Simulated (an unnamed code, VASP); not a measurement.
# CaHCl in two plane-wave programs, part 2 of 3

One calculation is typed for both programs; each brings its own data sets and cutoff. How far apart do they land? The structure shown is the end of the VASP relaxation below.

VASP 6.6.1 and the unnamed code.

So far: Set-up; VASP: relaxation, LDA.

## 3. The unnamed code: single point, LDA

Level of this step: the unnamed code beside VASP: Kohn-Sham DFT, plane waves, LDA (unnamed code).

The unnamed code runs on its default PAW (the set named soft_2) files.

The same cell, functional (in two slightly different forms), mesh and smearing now go to the unnamed code, which takes its cutoff from its data sets.

input.yaml

```yaml
crystal:
  lattice:
    - [3.851, 0.0, 0.0]
    - [0.0, 3.851, 0.0]
    - [0.0, 0.0, 32.90721]
  atoms:
    - { symbol: Cl, position: [0.5, 0.0, 0.763717] }
    - { symbol: Cl, position: [0.0, 0.5, 0.62621842] }
    - { symbol: Cl, position: [0.5, 0.0, 0.56800034] }
    - { symbol: Cl, position: [0.0, 0.5, 0.43199966] }
    - { symbol: Cl, position: [0.5, 0.0, 0.37378158] }
    - { symbol: Cl, position: [0.0, 0.5, 0.236283] }
    - { symbol: Ca, position: [0.0, 0.5, 0.73158337] }
    - { symbol: Ca, position: [0.5, 0.0, 0.65589525] }
    - { symbol: Ca, position: [0.0, 0.5, 0.5383454] }
    - { symbol: Ca, position: [0.5, 0.0, 0.4616546] }
    - { symbol: Ca, position: [0.0, 0.5, 0.34410475] }
    - { symbol: Ca, position: [0.5, 0.0, 0.26841663] }
    - { symbol: H, position: [0.5, 0.5, 0.69386469] }
    - { symbol: H, position: [0.0, 0.0, 0.69386469] }
    - { symbol: H, position: [0.5, 0.5, 0.5] }
    - { symbol: H, position: [0.0, 0.0, 0.5] }
    - { symbol: H, position: [0.5, 0.5, 0.30613531] }
    - { symbol: H, position: [0.0, 0.0, 0.30613531] }
hamiltonian:
  xc: lda
  pseudopotentials: { kind: paw }
kpoints:
  mp_grid: { grid: [6, 6, 1] }
scf:
  occupations: { method: gaussian, width: 0.05 }
  n_extra_bands: 8
efield:
  axis: 3
  dipole_correction: true
  ramp_width: 0.04
output:
  forces: true
  eigenvalues: true
```

Launch:

```bash
$ dft run input.yaml --threads 8 --pin off --max-ram 18432MiB --backend cpu --events-out ev --progress --plain --runs-dir out
```

Numbers of over 12 decimals in the logs are rounded to 6 here.

The program printed:

```text
scf.n_extra_bands = 8 over 54 filled bands (N_el = 108.0): the run solves 62 bands
Engine: dft, aarch64-unknown-linux-gnu
Pseudopotentials: kind: paw
Pseudopotential: Cl, paw, valence charge 7, recommended cutoff 420 eV (normal), Cl.paw
Pseudopotential: Ca, paw, valence charge 10, recommended cutoff 420 eV (normal), Ca.paw
Pseudopotential: H, paw, valence charge 1, recommended cutoff 420 eV (normal), H.paw
Functional definition: SPW92
  exchange = slater_x
  correlation = pw_c
Crystal: 18 atoms, lattice volume = 488.021 Å³
Basis set: ecut = 420 eV, 9613 PW (Γ)
Bands: 62, of which v1, the nominal top of the filled ones, is band 54 counted from 1 (53 counted from 0)
Symmetry: 8 space group operations
k-points: 10 of 36
Non-local potential: Cl, projectors of the file, l = 0: 2, l = 1: 2, l = 2: 2
Non-local potential: Ca, projectors of the file, l = 0: 3, l = 1: 2, l = 2: 2
Non-local potential: H, projectors of the file, l = 0: 2, l = 1: 1
PAW form: soft (Blöchl's): semilocal exchange-correlation on the pseudo side does not see the compensation charge
PAW frozen core: Cl, regenerated for the run's functional, and the local potential with it (the file was generated under x = pbe(κ = 0.804, μ = 0.219515), c = pbe(β = 0.066725))
PAW frozen core: Ca, regenerated for the run's functional, and the local potential with it (the file was generated under x = pbe(κ = 0.804, μ = 0.219515), c = pbe(β = 0.066725))
PAW one-centre angular grid: Cl, 110 points (default); XC on 64 Gauss nodes
PAW one-centre angular grid: Ca, 110 points (default); XC on 64 Gauss nodes
PAW one-centre angular grid: H, 110 points (default); XC on 64 Gauss nodes
Initial density: superposition of atomic densities (neutral atoms: chi_scale 0, normalization atom), corrected by the library's trained network
Initial wavefunctions: pseudopotential atomic-orbital guess
Functional: x = slater, c = lda
SCF iter   1: F=—  HF=-17022.142866 eV  |F-HF|=—  |Δ(HF+E_count)|=         —  Δρ=7.18e-3  dr2=2.05e-1  ethr=1.77e-3  p=-0.000 e·Å  D=-4.82e-14 V/Å  ΔV_dip=0.00 eV  dr2_dipole=2.26e-8  V_vac-E_F(+/−)=4.76/4.76 eV  ⟨swp⟩=18.7  Hψ=4393  notcnv=0
efield: sawtooth ramp at fractional position 0.9800 (placed from the atoms, in the widest stretch of the axis that holds none; the zero of the levels goes with the place), width 0.0400; the density the first Hamiltonian is built on has a dipole p = -0.000 e·Å; the dipole correction subtracts the counter field D = -4.82e-14 V/Å, which shifts the + side's vacuum level by +0.00 eV against the − side's; the planar-averaged density in the ramp window peaks in size at 1.2e-5 e/Å³
preconditioner: auto → Resta (q_TF=auto, 2.122 Å⁻¹)  ε∞=2.2  [insulator: Δε(μ)=3.555 eV  Ē_g=15.127 eV  σ=0.050 eV  W_gap=1.00  n_scr=82 (ndim 8)  ℏωp=16.5 eV  f_vac=0.392  D(μ)=0.00/eV (n_scr^D=0)  ε∞_Penn≈2.2  vacuum switching on, ρ_ref=1.7e-2 e/Å³]
SCF iter   2: F=—  HF=-17022.084304 eV  |F-HF|=—  |Δ(HF+E_count)|=   5.86e-2  Δρ=3.17e-3  dr2=3.35e-2  ethr=1.90e-4  p=-0.000 e·Å  D=-2.93e-5 V/Å  ΔV_dip=0.00 eV  dr2_dipole=2.51e-8  V_vac-E_F(+/−)=4.84/4.84 eV  ⟨swp⟩=2.4  Hψ=949  notcnv=0  defer=21
SCF iter   3: F=—  HF=-17022.074520 eV  |F-HF|=—  |Δ(HF+E_count)|=   9.78e-3  Δρ=4.46e-4  dr2=8.51e-4  ethr=3.10e-5  p=0.000 e·Å  D=4.28e-5 V/Å  ΔV_dip=-0.00 eV  dr2_dipole=5.87e-8  V_vac-E_F(+/−)=4.81/4.81 eV  ⟨swp⟩=2.1  Hψ=826  notcnv=0  defer=21
SCF iter   4: F=—  HF=-17022.074495 eV  |F-HF|=—  |Δ(HF+E_count)|=   2.49e-5  Δρ=1.39e-4  dr2=9.93e-5  ethr=7.88e-7  p=-0.000 e·Å  D=-2.26e-5 V/Å  ΔV_dip=0.00 eV  dr2_dipole=1.66e-8  V_vac-E_F(+/−)=4.84/4.84 eV  ⟨swp⟩=2.4  Hψ=977  notcnv=0  defer=21
SCF iter   5: F=—  HF=-17022.073666 eV  |F-HF|=—  |Δ(HF+E_count)|=   8.29e-4  Δρ=4.00e-5  dr2=9.48e-6  ethr=9.20e-8  p=0.000 e·Å  D=7.73e-6 V/Å  ΔV_dip=-0.00 eV  dr2_dipole=2.08e-9  V_vac-E_F(+/−)=4.82/4.82 eV  ⟨swp⟩=2.1  Hψ=925  notcnv=0  defer=28
SCF iter   6: F=—  HF=-17022.073666 eV  |F-HF|=—  |Δ(HF+E_count)|=   3.34e-7  Δρ=8.81e-6  dr2=3.91e-7  ethr=8.78e-9  p=-0.000 e·Å  D=-6.78e-7 V/Å  ΔV_dip=0.00 eV  dr2_dipole=1.83e-11  V_vac-E_F(+/−)=4.83/4.83 eV  ⟨swp⟩=2.2  Hψ=928  notcnv=0  defer=28
SCF iter   7: F=-17022.073666 eV  HF=-17022.073666 eV  |F-HF|=2.71e-9  |Δ(HF+E_count)|=   2.50e-9  Δρ=3.12e-6  dr2=3.28e-8  ethr=9.26e-11  p=0.000 e·Å  D=3.53e-7 V/Å  ΔV_dip=-0.00 eV  dr2_dipole=4.62e-12  V_vac-E_F(+/−)=4.83/4.83 eV  ⟨swp⟩=18.0  Hψ=3108  notcnv=0
SCF 1 converged in 7 iterations: F = -17022.073666 eV  dr2 = 3.28e-8
  greatest PAW one-centre occupation: 0.996 electrons in one spin orbital (limit 2), on the Ca atom at site 10 (counted from 0), in its partial waves of l = 0
SCF converged after 7 iterations
Free energy (F): -17022.073666 eV
Harris-Foulkes:  -17022.073666 eV  (|F-HF|=2.71e-9)
Internal energy: -17022.073666 eV  (E = F + TS)
E sigma→0 (E₀):  -17022.073666 eV
Fermi energy:    2.158432 eV
Dipole field:    D = -0.000001 V/Å  (p = -0.000004 e·Å, saw-weighted, corrected)
Work function:   Φ+ = 4.8251 eV   Φ− = 4.8252 eV
Levels:          The Fermi level and band energies are counted from a zero that moves with the ramp; work functions are not
--- Per-component energies (eV) ---
  E_band       = -1397.107189
  E_kinetic    = 2717.164793
  E_local      = -74478.179887  (includes V_loc(G=0)·N_el)
  E_nonlocal   = 589.632376
  E_hartree    = 35994.220853
  E_xc         = -1506.229804
  E_vxc        = -1826.393967  (∫ρ·V_xc dr)
  E_paw        = -8651.206280  (= ΣΔE_a)
  E_vpaw       = -387.775032  (= ΣTr[D̂ρ^β])
  E_aug_tail   = -0.006396  (compensation charges beyond the density's cutoff)
  E_efield     = 0.000000  (sawtooth field / dipole correction)
  E_vefield    = 0.000000  (∫n·V_field dr)
  E_ewald      = 28309.688734
  E_core_change = 2.841945  (= ΣΔE_core)
  E_smearing   = -0.000000  (= −TS)
  E_closure    = -0.000000  (closes the sum)
  Σ components = -17022.073666   (vs F -17022.073666, Δ=0.00e0)
--- Forces (eV/Å), atoms counted from 1 ---
  atom   1  Cl    -0.00000000     0.00000000    -0.01081718
  atom   2  Cl    -0.00000000     0.00000000    -0.01694777
  atom   3  Cl     0.00000000     0.00000000     0.01242037
  atom   4  Cl     0.00000000     0.00000000    -0.01241767
  atom   5  Cl    -0.00000000     0.00000000     0.01694951
  atom   6  Cl     0.00000000     0.00000000     0.01081837
  atom   7  Ca     0.00000000     0.00000000    -0.01876781
  atom   8  Ca     0.00000000     0.00000000     0.02045772
  atom   9  Ca     0.00000000     0.00000000    -0.02013070
  atom  10  Ca    -0.00000000     0.00000000     0.02012688
  atom  11  Ca     0.00000000     0.00000000    -0.02046100
  atom  12  Ca    -0.00000000     0.00000000     0.01876513
  atom  13  H      0.00000000     0.00000000     0.00120681
  atom  14  H      0.00000000     0.00000000     0.00120681
  atom  15  H      0.00000000     0.00000000     0.00000133
  atom  16  H      0.00000000     0.00000000     0.00000133
  atom  17  H     -0.00000000     0.00000000    -0.00120519
  atom  18  H     -0.00000000     0.00000000    -0.00120519
  max |Σ_I F_I| component: 1.76e-6 eV/Å
--- Band table (eV; the first three rows and the last of 10) ---
  k-point 0: bands = [... 50 lower, 0.1597, 0.1813, 0.1911, 0.2372, 4.0129, 4.2650, 4.4659, 4.9377, ... 4 higher]
  k-point 1: bands = [... 50 lower, 0.0861, 0.2160, 0.2606, 0.3030, 4.4962, 4.6622, 4.8095, 4.9147, ... 4 higher]
  k-point 2: bands = [... 50 lower, 0.0340, 0.1272, 0.2138, 0.2400, 4.9600, 5.0536, 5.2344, 5.2485, ... 4 higher]
  k-point 9: bands = [... 50 lower, -0.4057, -0.4057, -0.2572, -0.2572, 4.7690, 4.7690, 5.1491, 5.1491, ... 4 higher]
```

Elapsed: 5.9 s, on 8 threads of Arm Neoverse V2, shared host; peak memory 1.3 GiB.

In the SCF lines HF is the Harris–Foulkes energy and dr2 the Hartree energy of the density residual, in eV; the loop may stop once dr2 is under the threshold and the program's other checks hold. Hψ counts applications of the Hamiltonian.

## 4. Differences

Known differences besides the potentials themselves: the two LDA forms differ slightly; the data sets hold 108 valence electrons in the unnamed code (default PAW (the set named soft_2) files) and 96 in VASP; the cutoff is 420 eV in the unnamed code and 300 eV in VASP (PREC = Normal, projectors in real space); VASP's log shows a relativistic correction to its local exchange, the unnamed code's none. Total energies have different zeros and are not compared.

Compared:

| quantity | unnamed code | VASP | difference |
| --- | --- | --- | --- |
| gap on the k mesh (eV) | 3.710 | 3.711 | -0.001 |

At this near-relaxed geometry the largest component of a force difference is 16 meV/Å. A gap on the mesh is an upper bound, since the band edges may lie between its points. VASP's last cycles still show a density residual of 8e-03, so its state may not be settled.

## 5. The unnamed code: band structure, LDA

Levels along a path test the potential and the projectors away from the mesh points.

input.yaml

```yaml
crystal:
  lattice:
    - [3.851, 0.0, 0.0]
    - [0.0, 3.851, 0.0]
    - [0.0, 0.0, 32.90721]
  atoms:
    - { symbol: Cl, position: [0.5, 0.0, 0.7637170031] }
    - { symbol: Cl, position: [0.0, 0.5, 0.6262184194] }
    - { symbol: Cl, position: [0.5, 0.0, 0.568000336] }
    - { symbol: Cl, position: [0.0, 0.5, 0.431999664] }
    - { symbol: Cl, position: [0.5, 0.0, 0.3737815806] }
    - { symbol: Cl, position: [0.0, 0.5, 0.2362829969] }
    - { symbol: Ca, position: [0.0, 0.5, 0.7315833695] }
    - { symbol: Ca, position: [0.5, 0.0, 0.6558952479] }
    - { symbol: Ca, position: [0.0, 0.5, 0.5383454022] }
    - { symbol: Ca, position: [0.5, 0.0, 0.4616545978] }
    - { symbol: Ca, position: [0.0, 0.5, 0.3441047521] }
    - { symbol: Ca, position: [0.5, 0.0, 0.2684166305] }
    - { symbol: H, position: [0.5, 0.5, 0.6938646918] }
    - { symbol: H, position: [0.0, 0.0, 0.6938646918] }
    - { symbol: H, position: [0.5, 0.5, 0.5] }
    - { symbol: H, position: [0.0, 0.0, 0.5] }
    - { symbol: H, position: [0.5, 0.5, 0.3061353082] }
    - { symbol: H, position: [0.0, 0.0, 0.3061353082] }
hamiltonian:
  xc: lda
  pseudopotentials: { kind: paw }
kpoints:
  mp_grid: { grid: [6, 6, 1] }
  band_path:
    path:
      - [0.5, 0.5, 0.0]
      - [0.46154, 0.46154, 0.0]
      - [0.42308, 0.42308, 0.0]
      - [0.34615, 0.34615, 0.0]
      - [0.30769, 0.30769, 0.0]
      - [0.23077, 0.23077, 0.0]
      - [0.19231, 0.19231, 0.0]
      - [0.15385, 0.15385, 0.0]
      - [0.07692, 0.07692, 0.0]
      - [0.03846, 0.03846, 0.0]
      - [0.0, 0.0, 0.0]
      - [0.0, 0.03846, 0.0]
      - [0.0, 0.07692, 0.0]
      - [0.0, 0.15385, 0.0]
      - [0.0, 0.19231, 0.0]
      - [0.0, 0.26923, 0.0]
      - [0.0, 0.30769, 0.0]
      - [0.0, 0.38462, 0.0]
      - [0.0, 0.42308, 0.0]
      - [0.0, 0.46154, 0.0]
      - [0.0, 0.5, 0.0]
      - [0.03846, 0.5, 0.0]
      - [0.11538, 0.5, 0.0]
      - [0.15385, 0.5, 0.0]
      - [0.19231, 0.5, 0.0]
      - [0.26923, 0.5, 0.0]
      - [0.30769, 0.5, 0.0]
      - [0.38462, 0.5, 0.0]
      - [0.42308, 0.5, 0.0]
      - [0.5, 0.5, 0.0]
    npoints: 1
scf:
  occupations: { method: gaussian, width: 0.05 }
  n_extra_bands: 15
efield:
  axis: 3
  dipole_correction: true
  ramp_width: 0.04
output:
  forces: true
  eigenvalues: true
  write_density: true
  write_potential: true
  elf: true
  volumetric_format: npy
```

The program printed:

```text
[...]
Crystal: 18 atoms, lattice volume = 488.021 Å³
Basis set: ecut = 420 eV, 9613 PW (Γ)
Bands: 69, of which v1, the nominal top of the filled ones, is band 54 counted from 1 (53 counted from 0)
Symmetry: 8 space group operations
k-points: 10 of 36
[...]
k-point 0: bands = [... 50 lower, 0.1597, 0.1813, 0.1911, 0.2372, 4.0130, 4.2650, 4.4659, 4.9377, ... 11 higher]
  k-point 1: bands = [... 50 lower, 0.0861, 0.2160, 0.2606, 0.3030, 4.4962, 4.6622, 4.8095, 4.9147, ... 11 higher]
  k-point 2: bands = [... 50 lower, 0.0341, 0.1273, 0.2138, 0.2400, 4.9600, 5.0536, 5.2344, 5.2485, ... 11 higher]
  k-point 9: bands = [... 50 lower, -0.4057, -0.4057, -0.2571, -0.2571, 4.7690, 4.7690, 5.1491, 5.1492, ... 11 higher]
[key lines of the parts left out:]
SCF converged after 7 iterations
Free energy (F): -17022.073666 eV
Fermi energy:    2.158447 eV
Dipole field:    D = -0.000002 V/Å  (p = -0.000007 e·Å, saw-weighted, corrected)
Work function:   Φ+ = 4.8251 eV   Φ− = 4.8252 eV
```

The job ended after 16 s (8 threads; peak memory 2 GiB).

(Continued in part 3 of 3.)

[Lines on the potential files, build, host, timing and source positions are cut from VASP's logs without a mark.]

[Logs are printed without paths, hosts, clocks, repeated set-up lines and the standing remarks that a program may print on its own settings, such as how far it seeks lower states.]

[Hosts, paths, dates, database ids (printed as entryN), source tags and the programs' standing remarks are cut or masked in the printed files.]
